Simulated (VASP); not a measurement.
# BeSe (F-43m) in VASP: single point with PBE

Aim: the single point of BeSe with PBE.

All numbers are computed with VASP 6.6.1; they aren't measurements. Logs are shortened: lines on timing, memory, paths and dates and some standing lists are left out, and cuts for length are marked.

### 1 The cell of the first run

It takes space group F-43m (No. 216, cubic). The conventional cell has a = 5.169 Å, b = 5.169 Å, c = 5.169 Å, α = 90.00°, β = 90.00°, γ = 90.00°. Within 3.0 Å of Se (site symmetry -43m) lie 4 Be at 2.24 Å. Be (site symmetry -43m) has 4 Se at 2.24 Å within 3.0 Å.

### 2 Single point, PBE

Contents of INCAR:

```
SYSTEM = BeSe
  PREC = Accurate
  ENCUT = 600
  EDIFF = 1E-6
  ISMEAR = 0
  SIGMA = 0.01
  LREAL = .FALSE.
  LASPH = .TRUE.
  NELM = 120
  ALGO = Normal
  ISIF = 2
  LWAVE = .FALSE.
  LCHARG = .FALSE.
  GGA = PE
  NBANDS = 11
  GGA_COMPAT = .FALSE.
```

Contents of KPOINTS:

```
Automatic mesh
0
G
  8 8 8
  0 0 0
```

Contents of POSCAR:

```
BeSe
1.0
    0.0000000000      2.5847185048      2.5847185048
    2.5847185048      0.0000000000      2.5847185048
    2.5847185048      2.5847185048      0.0000000000
Se Be
1 1
Direct
    0.7500000000      0.7500000000      0.7500000000
    0.0000000000      0.0000000000      0.0000000000
```

Potentials or basis: VASP PAW PBE potentials, release 64 (Se, Be).

Launch:

```sh
$ cat potpaw_PBE.64/Se/POTCAR potpaw_PBE.64/Be/POTCAR > POTCAR
$ mpirun -np 1 vasp_std > vasp.out
```

OUTCAR:

```text
SYSTEM = BeSe
   PREC = Accurate
   ENCUT = 600
   EDIFF = 1E-6
   ISMEAR = 0
   LREAL = .FALSE.
   LASPH = .TRUE.
   NELM = 120
   ISIF = 2
   GGA = PE

 ion  position               nearest neighbor table
   1  0.750  0.750  0.750-   2 2.24   2 2.24   2 2.24   2 2.24
   2  0.000  0.000  0.000-   1 2.24   1 2.24   1 2.24   1 2.24

  LATTYP: Found a face centered cubic cell.
 ALAT       =     5.1694370096

  Lattice vectors:

 A1 = (   0.0000000000,   2.5847185048,   2.5847185048)
 A2 = (   2.5847185048,   0.0000000000,   2.5847185048)
 A3 = (   2.5847185048,   2.5847185048,   0.0000000000)

Analysis of symmetry for initial positions (statically):
=====================================================================
 Subroutine PRICEL returns:
 Original cell was already a primitive cell.

 Routine SETGRP: Setting up the symmetry group for a
 face centered cubic supercell.

 Subroutine GETGRP returns: Found 24 space group operations
 (whereof 24 operations were pure point group operations)
 out of a pool of 48 trial point group operations.

The static configuration has the point symmetry T_d .

Analysis of symmetry for dynamics (positions and initial velocities):
=====================================================================
 Subroutine PRICEL returns:
 Original cell was already a primitive cell.

 Routine SETGRP: Setting up the symmetry group for a
 face centered cubic supercell.

 Subroutine GETGRP returns: Found 24 space group operations
 (whereof 24 operations were pure point group operations)
 out of a pool of 48 trial point group operations.

The dynamic configuration has the point symmetry T_d .

 Subroutine INISYM returns: Found 24 space group operations
 (whereof 24 operations are pure point group operations),
 and found     1 'primitive' translations

----------------------------------------------------------------------------------------

                                     Primitive cell

  volume of cell :      34.5358

  direct lattice vectors                    reciprocal lattice vectors
     0.000000000  2.584718505  2.584718505    -0.193444663  0.193444663  0.193444663
     2.584718505  0.000000000  2.584718505     0.193444663 -0.193444663  0.193444663
     2.584718505  2.584718505  0.000000000     0.193444663  0.193444663 -0.193444663

  length of vectors
     3.655343964  3.655343964  3.655343964     0.335055985  0.335055985  0.335055985

  position of ions in fractional coordinates (direct lattice)
     0.750000000  0.750000000  0.750000000
     0.000000000  0.000000000  0.000000000

  ion indices of the primitive-cell ions
   primitive index   ion index
                 1           1
                 2           2

----------------------------------------------------------------------------------------

 KPOINTS: Automatic mesh

Automatic generation of k-mesh.
 Grid dimensions read from file:
 generate k-points for:    8    8    8

 Generating k-lattice:

  Cartesian coordinates                     Fractional coordinates (reciprocal lattice)
    -0.024180583  0.024180583  0.024180583     0.125000000  0.000000000  0.000000000
     0.024180583 -0.024180583  0.024180583     0.000000000  0.125000000  0.000000000
     0.024180583  0.024180583 -0.024180583     0.000000000  0.000000000  0.125000000

  Length of vectors
     0.041881998  0.041881998  0.041881998

  Shift w.r.t. Gamma in fractional coordinates (k-lattice)
     0.000000000  0.000000000  0.000000000

 Subroutine IBZKPT returns following result:
 ===========================================

 Found     29 irreducible k-points:

 Following reciprocal coordinates:
            Coordinates               Weight
  0.000000  0.000000  0.000000      1.000000
  0.125000  0.000000  0.000000      8.000000
  0.250000  0.000000  0.000000      8.000000
  0.375000  0.000000  0.000000      8.000000
  0.500000  0.000000  0.000000      4.000000
  0.125000  0.125000  0.000000      6.000000
[... 16 lines left out ...]
  0.500000  0.250000  0.125000     48.000000
 -0.375000  0.250000  0.125000     24.000000
 [... further k-points ...]
   k-points           NKPTS =     29   k-points in BZ     NKDIM =     29   number of bands    NBANDS=     11
   number of dos      NEDOS =    301   number of ions     NIONS =      2
   total plane-waves  NPLWV =  27000
   dimension x,y,z NGX =    30 NGY =   30 NGZ =   30
   dimension x,y,z NGXF=    60 NGYF=   60 NGZF=   60
   ions per type =               1   1
   NGX,Y,Z   is equivalent  to a cutoff of  13.64, 13.64, 13.64 a.u.
   NGXF,Y,Z  is equivalent  to a cutoff of  27.29, 27.29, 27.29 a.u.
 SYSTEM =  BeSe
   PREC   = accura    normal or accurate (medium, high low for compatibility)
   ISTART =      0    job   : 0-new  1-cont  2-samecut
   ICHARG =      2    charge: 1-file 2-atom 10-const
   ISPIN  =      1    spin polarized calculation?
   LNONCOLLINEAR =      F non collinear calculations
   LSORBIT =      F    spin-orbit coupling
   LASPH  =      T    aspherical Exc in radial PAW
   ENCUT  =  600.0 eV  44.10 Ry    6.64 a.u.   7.30  7.30  7.30*2*pi/ulx,y,z
   NELM   =    120;   NELMIN=  2; NELMDL= -5     # of ELM steps
   EDIFF  = 0.1E-05   stopping-criterion for ELM
   LREAL  =      F    real-space projection
   EDIFFG = 0.1E-04   stopping-criterion for IOM
   NSW    =      0    number of steps for IOM
   IBRION =     -1    ionic relax: 0-MD 1-quasi-New 2-CG
   NFREE  =      0    steps in history (QN), initial steepest desc. (CG)
   ISIF   =      2    stress and relaxation
   ISYM   =      2    0-nonsym 1-usesym 2-fastsym
   POTIM  = 0.5000    time-step for ionic-motion
   TEBEG  =    0.0;   TEEND  =   0.0 temperature during run
   PSTRESS=    0.0 pullay stress
   NELECT =       8.0000    total number of electrons
   NUPDOWN=      -1.0000    fix difference up-down
   EMIN   =  10.00;   EMAX   =-10.00  energy-range for DOS
   EFERMI =   0.00;   METHOD = LEGACY
   ISMEAR =     0;   SIGMA  =   0.01  broadening in eV -4-tet -1-fermi 0-gaus
   EFERMI_NEDOS =   21; number of points for ismear=-14 and -15
   IALGO  =     38    algorithm
   IMIX   =      4    mixing-type and parameters
     AMIX     =   0.40;   BMIX     =  1.00
     AMIX_MAG =   1.60;   BMIX_MAG =  1.00
  volume/ion in A,a.u.               =      17.27       116.53
  Fermi-wavevector in a.u.,A,eV,Ry     =   1.005422  1.899971 13.753759  1.010873
  Thomas-Fermi vector in A             =   2.138100
   LORBIT       =      0    0 simple, 1 ext, 2 COOP (PROOUT), +10 PAW based schemes
   GGA     = PE    functional components
   LHFCALC =     F    Hartree Fock is set to
   AEXX    =    0.0000 exact exchange contribution
   IVDW    =     0    specifies the selected vdW correction
   LEPSILON=     F    determine dielectric tensor
   LRPA    =     F    only Hartree local field effects (RPA)
 non-spin polarized calculation
 Gauss-broadening in eV      SIGMA  =   0.01
  energy-cutoff  :      600.00
  volume of cell :       34.54
 maximum number of plane-waves:      1174
 NGX is ok and might be reduce to    30
   NGX = 15   NGY = 15   NGZ = 15

 number of electron       8.0000001 magnetization

 Free energy of the ion-electron system (eV)
  ---------------------------------------------------
  ext. energy  EPLUGINS =         0.00000000
  ---------------------------------------------------
  free energy    TOTEN  =        -8.85882922 eV

  energy without entropy =       -8.85882922  energy(sigma->0) =       -8.85882922

 E-fermi :   3.3098     XC(G=0):  -9.3708

 val. band max:        3.2198560318   @ k =   0.0000   0.0000   0.0000
 cond. band min:       5.8731467621   @ k =   0.5000   0.5000   0.0000
 fundamental gap:      2.6532907303
 Fermi energy:         3.3098270358

 k-point     1 :       0.0000    0.0000    0.0000
  band No.  band energies     occupation
      1     -10.4849      2.00000
      2       3.2199      2.00000
      3       3.2199      2.00000
      4       3.2199      2.00000
      5       7.4770      0.00000
      6       8.2310      0.00000
      7       8.2310      0.00000
      8       8.2310      0.00000
      9      15.1676      0.00000
     10      15.6914      0.00000
     11      15.6914      0.00000

 k-point     2 :       0.1250    0.0000    0.0000
  band No.  band energies     occupation
      1     -10.3348      2.00000
      2       1.9249      2.00000
      3       3.0140      2.00000
      4       3.0140      2.00000
      5       7.7349      0.00000
      6       8.5732      0.00000
      7       8.5732      0.00000
      8       9.2929      0.00000
      9      14.7763      0.00000
     10      14.7763      0.00000
     11      15.3567      0.00000

 k-point     3 :       0.2500    0.0000    0.0000
  band No.  band energies     occupation
      1      -9.9274      2.00000
      2      -0.1330      2.00000
      3       2.6082      2.00000
      4       2.6082      2.00000
      5       7.6543      0.00000
      6       9.1128      0.00000
      7       9.1128      0.00000
      8      11.4584      0.00000
      9      14.4600      0.00000
     10      14.4600      0.00000
     11      15.2254      0.00000

 k-point     4 :       0.3750    0.0000    0.0000
  band No.  band energies     occupation
      1      -9.4272      2.00000
      2      -1.7555      2.00000
      3       2.2835      2.00000
      4       2.2835      2.00000
      5       7.5443      0.00000
      6       9.2309      0.00000
      7       9.2309      0.00000
      8      12.9263      0.00000
      9      15.5170      0.00000
     10      15.6989      0.00000
     11      15.6989      0.00000
[... 239 lines left out ...]
 k-point    22 :       0.3750    0.2500    0.1250
  band No.  band energies     occupation
      1      -9.5977      2.00000
      2      -0.3909      2.00000
      3       1.0747      2.00000
      4       2.0750      2.00000
      5       8.0177      0.00000
      6       9.4687      0.00000
      7      10.0535      0.00000
      8      11.0033      0.00000
      9      13.9906      0.00000
     10      16.4386      0.00000
     11      17.2349      0.00000

 k-point    23 :       0.5000    0.2500    0.1250
  band No.  band energies     occupation
      1      -9.1632      2.00000
      2      -1.4291      2.00000
      3       0.5244      2.00000
      4       1.6207      2.00000
      5       8.4901      0.00000
      6       9.2508      0.00000
      7      10.7364      0.00000
      8      11.7027      0.00000
      9      15.0841      0.00000
     10      15.9785      0.00000
     11      18.3957      0.00000

 k-point    24 :      -0.3750    0.2500    0.1250
  band No.  band energies     occupation
      1      -8.9531      2.00000
      2      -1.9070      2.00000
      3       0.4124      2.00000
      4       1.3905      2.00000
      5       8.6960      0.00000
      6       8.9053      0.00000
      7      11.4789      0.00000
      8      12.8110      0.00000
      9      13.5734      0.00000
     10      17.6367      0.00000
     11      17.8153      0.00000

 [... further k-points ...]

------------------------ aborting loop because EDIFF is reached ----------------------------------------

  FORCE on cell =-STRESS in cart. coord.  units (eV):
  Direction    XX          YY          ZZ          XY          YZ          ZX
  --------------------------------------------------------------------------------------
  -------------------------------------------------------------------------------------
  Total        0.1194122      0.1194122      0.1194122     -0.0000000      0.0000000     -0.0000000
  in kB        5.5397409      5.5397409      5.5397409     -0.0000000      0.0000000     -0.0000000
  external PRESSURE =       5.5397409 kB  Pullay stress =       0.0000000 kB

 VOLUME and BASIS-vectors are now :
 -----------------------------------------------------------------------------
  energy-cutoff  :      600.00
  volume of cell :       34.54
      direct lattice vectors                 reciprocal lattice vectors
     0.000000000  2.584718505  2.584718505    -0.193444663  0.193444663  0.193444663
     2.584718505  0.000000000  2.584718505     0.193444663 -0.193444663  0.193444663
     2.584718505  2.584718505  0.000000000     0.193444663  0.193444663 -0.193444663

 POSITION                                       TOTAL-FORCE (eV/Angst)
 -----------------------------------------------------------------------------------
      3.87708      3.87708      3.87708        -0.000000     -0.000000     -0.000000
      0.00000      0.00000      0.00000         0.000000      0.000000      0.000000
 -----------------------------------------------------------------------------------
    total drift:                               -0.000000     -0.000000     -0.000000

  FREE ENERGIE OF THE ION-ELECTRON SYSTEM (eV)
  ---------------------------------------------------
  free  energy   TOTEN  =        -8.8588292211 eV

  energy  without entropy=       -8.8588292211  energy(sigma->0) =       -8.85882922
```

It took 21 s on 1 thread of AMD EPYC 7R43 (Zen 3), shared host; peak memory 0.13 GiB.

What came out:

| Quantity | Value |
| --- | --- |
| Free energy | -8.8588 eV |
| Pressure | 0.6 GPa |
| Band gap on the k mesh | 2.65 eV, indirect (least direct gap 4.26 eV) |

A k mesh can miss the band edges. A hybrid or GW would open this gap; PBE tends to underestimate it.
